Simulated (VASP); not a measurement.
# MnBr2 (P-3m1) in VASP: single point with r2SCAN

Aim: the single point of MnBr2 with r2SCAN.

Everything below comes from runs of VASP 6.6.1. Logs are shortened: lines on timing, memory, paths and dates and some standing lists are left out, and cuts for length are marked.

## Step 1: The cell of the first run

The structure is trigonal, space group P-3m1 (No. 164). The conventional cell has a = 3.870 Å, b = 3.870 Å, c = 6.513 Å, α = 90.00°, β = 90.00°, γ = 120.00°. Within 3.6 Å of Mn (site symmetry -3m) lie 6 Br at 2.70 Å. Within 3.6 Å of Br (site symmetry 3m) lie 3 Mn at 2.70 Å.

## Step 2: Single point, r2SCAN, collinear spin, ferromagnetic start

File POSCAR:

```
MnBr2
1.0
    3.8699455258      0.0000000000      0.0000000000
   -1.9349727629      3.3514711366      0.0000000000
    0.0000000000      0.0000000000      6.5126688733
Mn Br
1 2
Direct
    0.0000000000      0.0000000000      0.0000000000
    0.3333333333      0.6666666667      0.2315389420
    0.6666666667      0.3333333333      0.7684610580
```

File INCAR.step1:

```
SYSTEM = MnBr2
PREC = Accurate ; ENCUT = 520
ISMEAR = 0 ; SIGMA = 0.02
LREAL = .False. ; LASPH = .True.
NELM = 150 ; ISPIN = 2
MAGMOM = 4.97 0 0 ; LMAXMIX = 4
NBANDS = 24 ; GGA = PE
ALGO = Normal ; EDIFF = 1E-4
LWAVE = .True. ; LCHARG = .False.
```

File INCAR.step2:

```
SYSTEM = MnBr2
PREC = Accurate ; ENCUT = 520
EDIFF = 1E-6 ; ISMEAR = 0
SIGMA = 0.02 ; LREAL = .False.
LASPH = .True. ; NELM = 150
ALGO = Normal ; ISIF = 2
LWAVE = .False. ; LCHARG = .False.
ISPIN = 2 ; MAGMOM = 4.97 0 0
LORBIT = 11 ; LMAXMIX = 4
METAGGA = R2SCAN ; LMIXTAU = .True.
NBANDS = 24 ; ISTART = 1
```

File KPOINTS:

```
Automatic mesh
0
Gamma
  6 6 4
  0 0 0
```

Potentials or basis: VASP PAW PBE potentials, release 64 (Mn_pv, Br).

Started as:

```
cat potpaw_PBE.64/Mn_pv/POTCAR potpaw_PBE.64/Br/POTCAR > POTCAR
cp INCAR.step1 INCAR
mpirun -np 1 vasp_std > vasp.out
cp INCAR.step2 INCAR
mpirun -np 1 vasp_std > vasp.out
```

OUTCAR:

```text
SYSTEM = MnBr2
   PREC = Accurate
   ENCUT = 520
   EDIFF = 1E-6
   ISMEAR = 0
   LREAL = .False.
   LASPH = .True.
   NELM = 150
   ISIF = 2
   ISPIN = 2
   LORBIT = 11
   METAGGA = R2SCAN
   ISTART = 1

 ion  position               nearest neighbor table
   1  0.000  0.000  0.000-   2 2.70   3 2.70   2 2.70   3 2.70   3 2.70   2 2.70
   2  0.333  0.667  0.232-   1 2.70   1 2.70   1 2.70
   3  0.667  0.333  0.768-   1 2.70   1 2.70   1 2.70

  LATTYP: Found a hexagonal cell.
 ALAT       =     3.8699455258
 C/A-ratio  =     1.6828838623

  Lattice vectors:

 A1 = (   3.8699455258,   0.0000000000,   0.0000000000)
 A2 = (  -1.9349727629,   3.3514711366,   0.0000000000)
 A3 = (   0.0000000000,   0.0000000000,   6.5126688733)

Analysis of symmetry for initial positions (statically):
=====================================================================
 Subroutine PRICEL returns:
 Original cell was already a primitive cell.

 Routine SETGRP: Setting up the symmetry group for a
 hexagonal supercell.

 Subroutine GETGRP returns: Found 12 space group operations
 (whereof 12 operations were pure point group operations)
 out of a pool of 24 trial point group operations.

The static configuration has the point symmetry D_3d.

Analysis of symmetry for dynamics (positions and initial velocities):
=====================================================================
 Subroutine PRICEL returns:
 Original cell was already a primitive cell.

 Routine SETGRP: Setting up the symmetry group for a
 hexagonal supercell.

 Subroutine GETGRP returns: Found 12 space group operations
 (whereof 12 operations were pure point group operations)
 out of a pool of 24 trial point group operations.

The dynamic configuration has the point symmetry D_3d.

Analysis of structural, dynamic, and magnetic symmetry:
=====================================================================
 Subroutine PRICEL returns:
 Original cell was already a primitive cell.

 Routine SETGRP: Setting up the symmetry group for a
 hexagonal supercell.

 Subroutine GETGRP returns: Found 12 space group operations
 (whereof 12 operations were pure point group operations)
 out of a pool of 24 trial point group operations.

The overall configuration has the point symmetry D_3d.

 Subroutine INISYM returns: Found 12 space group operations
 (whereof 12 operations are pure point group operations),
 and found     1 'primitive' translations

----------------------------------------------------------------------------------------

                                     Primitive cell

  volume of cell :      84.4694

  direct lattice vectors                    reciprocal lattice vectors
     3.869945526  0.000000000  0.000000000     0.258401570  0.149188216  0.000000000
    -1.934972763  3.351471137  0.000000000     0.000000000  0.298376432  0.000000000
     0.000000000  0.000000000  6.512668873     0.000000000  0.000000000  0.153546882

  length of vectors
     3.869945526  3.869945526  6.512668873     0.298376432  0.298376432  0.153546882

  position of ions in fractional coordinates (direct lattice)
     0.000000000  0.000000000  0.000000000
     0.333333333  0.666666667  0.231538942
     0.666666667  0.333333333  0.768461058

  ion indices of the primitive-cell ions
   primitive index   ion index
                 1           1
                 2           2
                 3           3

----------------------------------------------------------------------------------------

 KPOINTS: Automatic mesh

Automatic generation of k-mesh.
 Grid dimensions read from file:
 generate k-points for:    6    6    4

 Generating k-lattice:

  Cartesian coordinates                     Fractional coordinates (reciprocal lattice)
     0.043066928  0.024864703  0.000000000     0.166666667  0.000000000  0.000000000
     0.000000000  0.049729405  0.000000000     0.000000000  0.166666667  0.000000000
     0.000000000  0.000000000  0.038386721     0.000000000  0.000000000  0.250000000

  Length of vectors
     0.049729405  0.049729405  0.038386721

  Shift w.r.t. Gamma in fractional coordinates (k-lattice)
     0.000000000  0.000000000  0.000000000

 Subroutine IBZKPT returns following result:
 ===========================================

 Found     24 irreducible k-points:

 Following reciprocal coordinates:
            Coordinates               Weight
  0.000000  0.000000  0.000000      1.000000
  0.166667  0.000000  0.000000      6.000000
  0.333333  0.000000  0.000000      6.000000
  0.500000  0.000000  0.000000      3.000000
  0.166667  0.166667  0.000000      6.000000
  0.333333  0.166667  0.000000     12.000000
[... 16 lines left out ...]
  0.333333  0.166667  0.500000     12.000000
  0.333333  0.333333  0.500000      2.000000
   k-points           NKPTS =     24   k-points in BZ     NKDIM =     24   number of bands    NBANDS=     24
   number of dos      NEDOS =    301   number of ions     NIONS =      3
   total plane-waves  NPLWV =  43200
   dimension x,y,z NGX =    30 NGY =   30 NGZ =   48
   dimension x,y,z NGXF=    60 NGYF=   60 NGZF=   96
   ions per type =               1   2
   NGX,Y,Z   is equivalent  to a cutoff of  12.89, 12.89, 12.25 a.u.
   NGXF,Y,Z  is equivalent  to a cutoff of  25.77, 25.77, 24.51 a.u.
 SYSTEM =  MnBr2
   PREC   = accura    normal or accurate (medium, high low for compatibility)
   ISTART =      1    job   : 0-new  1-cont  2-samecut
   ICHARG =      0    charge: 1-file 2-atom 10-const
   ISPIN  =      2    spin polarized calculation?
   LNONCOLLINEAR =      F non collinear calculations
   LSORBIT =      F    spin-orbit coupling
   LASPH  =      T    aspherical Exc in radial PAW
   ENCUT  =  520.0 eV  38.22 Ry    6.18 a.u.   7.20  7.20 12.11*2*pi/ulx,y,z
   NELM   =    150;   NELMIN=  2; NELMDL=  0     # of ELM steps
   EDIFF  = 0.1E-05   stopping-criterion for ELM
   LREAL  =      F    real-space projection
   EDIFFG = 0.1E-04   stopping-criterion for IOM
   NSW    =      0    number of steps for IOM
   IBRION =     -1    ionic relax: 0-MD 1-quasi-New 2-CG
   NFREE  =      0    steps in history (QN), initial steepest desc. (CG)
   ISIF   =      2    stress and relaxation
   ISYM   =      2    0-nonsym 1-usesym 2-fastsym
   POTIM  = 0.5000    time-step for ionic-motion
   TEBEG  =    0.0;   TEEND  =   0.0 temperature during run
   PSTRESS=    0.0 pullay stress
   NELECT =      27.0000    total number of electrons
   NUPDOWN=      -1.0000    fix difference up-down
   EMIN   =  10.00;   EMAX   =-10.00  energy-range for DOS
   EFERMI =   0.00;   METHOD = LEGACY
   ISMEAR =     0;   SIGMA  =   0.02  broadening in eV -4-tet -1-fermi 0-gaus
   EFERMI_NEDOS =   21; number of points for ismear=-14 and -15
   IALGO  =     38    algorithm
   IMIX   =      4    mixing-type and parameters
     AMIX     =   0.40;   BMIX     =  1.00
     AMIX_MAG =   1.60;   BMIX_MAG =  1.00
  volume/ion in A,a.u.               =      28.16       190.01
  Fermi-wavevector in a.u.,A,eV,Ry     =   1.119342  2.115251 17.047114  1.252928
  Thomas-Fermi vector in A             =   2.255981
   LORBIT       =     11    0 simple, 1 ext, 2 COOP (PROOUT), +10 PAW based schemes
   METAGGA = R2SCAN    functional components
   LHFCALC =     F    Hartree Fock is set to
   AEXX    =    0.0000 exact exchange contribution
   IVDW    =     0    specifies the selected vdW correction
   LEPSILON=     F    determine dielectric tensor
   LRPA    =     F    only Hartree local field effects (RPA)
 spin polarized calculation
 Gauss-broadening in eV      SIGMA  =   0.02
  energy-cutoff  :      520.00
  volume of cell :       84.47
 maximum number of plane-waves:      2307
 NGX is ok and might be reduce to    30
   NGX = 15   NGY = 15   NGZ = 25

 number of electron      27.0000020 magnetization       5.0000010

 Free energy of the ion-electron system (eV)
  ---------------------------------------------------
  ext. energy  EPLUGINS =         0.00000000
  ---------------------------------------------------
  free energy    TOTEN  =       -45.06895237 eV

  energy without entropy =      -45.06895237  energy(sigma->0) =      -45.06895237

 E-fermi :   1.2905     XC(G=0):  -8.9659

 val. band max:        1.0683717709   @ k =   0.0000   0.0000   0.5000
 cond. band min:       3.7091108975   @ k =   0.5000   0.0000   0.0000
 fundamental gap:      2.6407391266
 Fermi energy:         1.2905152762

 spin component 1

 k-point     1 :       0.0000    0.0000    0.0000
  band No.  band energies     occupation
      1     -50.9665      1.00000
      2     -50.9614      1.00000
      3     -50.9614      1.00000
      4     -14.3321      1.00000
      5     -13.7039      1.00000
      6      -3.6983      1.00000
[... 16 lines left out ...]
     23      12.3311      0.00000
     24      12.3311      0.00000
[... 597 lines left out ...]
      1     -50.9661      1.00000
      2     -50.9635      1.00000
      3     -50.9634      1.00000
      4     -13.6085      1.00000
      5     -13.6085      1.00000
      6      -3.1783      1.00000
[... 16 lines left out ...]
     23      11.4423      0.00000
     24      11.8499      0.00000
 Fermi energy:         1.2905152762

 spin component 2

 k-point     1 :       0.0000    0.0000    0.0000
  band No.  band energies     occupation
      1     -44.6325      1.00000
      2     -44.6321      1.00000
      3     -44.6320      1.00000
      4     -14.1878      1.00000
      5     -13.5681      1.00000
      6      -3.1741      1.00000
[... 16 lines left out ...]
     23      13.2107      0.00000
     24      13.2107      0.00000
[... 598 lines left out ...]
      2     -44.6355      1.00000
      3     -44.6316      1.00000
      4     -13.4667      1.00000
      5     -13.4667      1.00000
      6      -2.7135      1.00000
[... 16 lines left out ...]
     23      11.8797      0.00000
     24      12.4930      0.00000

------------------------ aborting loop because EDIFF is reached ----------------------------------------

  FORCE on cell =-STRESS in cart. coord.  units (eV):
  Direction    XX          YY          ZZ          XY          YZ          ZX
  --------------------------------------------------------------------------------------
  -------------------------------------------------------------------------------------
  Total        0.0130896      0.0130896     -0.0155938      0.0000000      0.0000000      0.0000000
  in kB        0.2482775      0.2482775     -0.2957754      0.0000000      0.0000000      0.0000000
  external PRESSURE =       0.0669266 kB  Pullay stress =       0.0000000 kB

 VOLUME and BASIS-vectors are now :
 -----------------------------------------------------------------------------
  energy-cutoff  :      520.00
  volume of cell :       84.47
      direct lattice vectors                 reciprocal lattice vectors
     3.869945526  0.000000000  0.000000000     0.258401570  0.149188216  0.000000000
    -1.934972763  3.351471137  0.000000000     0.000000000  0.298376432  0.000000000
     0.000000000  0.000000000  6.512668873     0.000000000  0.000000000  0.153546882

 POSITION                                       TOTAL-FORCE (eV/Angst)
 -----------------------------------------------------------------------------------
      0.00000      0.00000      0.00000        -0.000000      0.000000      0.000000
     -0.00000      2.23431      1.50794         0.000000      0.000000      0.003640
      1.93497      1.11716      5.00473        -0.000000     -0.000000     -0.003640
 -----------------------------------------------------------------------------------
    total drift:                                0.000000     -0.000000     -0.000000

  FREE ENERGIE OF THE ION-ELECTRON SYSTEM (eV)
  ---------------------------------------------------
  free  energy   TOTEN  =       -45.0689523749 eV

  energy  without entropy=      -45.0689523749  energy(sigma->0) =      -45.06895237

 total charge

# of ion       s       p       d       tot
------------------------------------------
    1        0.199   6.139   4.896  11.233
    2        1.606   3.302   0.017   4.925
    3        1.606   3.302   0.017   4.925
--------------------------------------------------
tot          3.412  12.743   4.930  21.084

 magnetization (x)

# of ion       s       p       d       tot
------------------------------------------
    1        0.034   0.024   4.467   4.525
    2        0.009   0.069   0.005   0.083
    3        0.009   0.069   0.005   0.083
--------------------------------------------------
tot          0.051   0.163   4.478   4.692
```

It took 5.4 min on 1 thread of Intel Xeon Platinum 8259CL at 2.50GHz (Skylake/Cascade Lake), shared host; peak memory 0.29 GiB.

Results:

```yaml
Free_energy: -45.0690 eV
Pressure: 0.0 GPa
Largest_force: 0.004 eV/Å
Band_gap_on_the_k_mesh: 2.64 eV, indirect (least direct gap 2.75 eV)
Net_moment: 5.00 μB per cell
Site_moments: Mn +4.53; Br +0.08 μB
Valence_electrons_inside_the_program's_atomic_spheres: Mn 11.23; Br 4.92
```

Forces on the atoms (eV/Å):
```
Mn   0.000  0.000  0.000
Br   0.000  0.000  0.004
Br   0.000  0.000 -0.004
```

Caveat: the PAW data sets were made with another functional, which shifts forces and pressure a little.
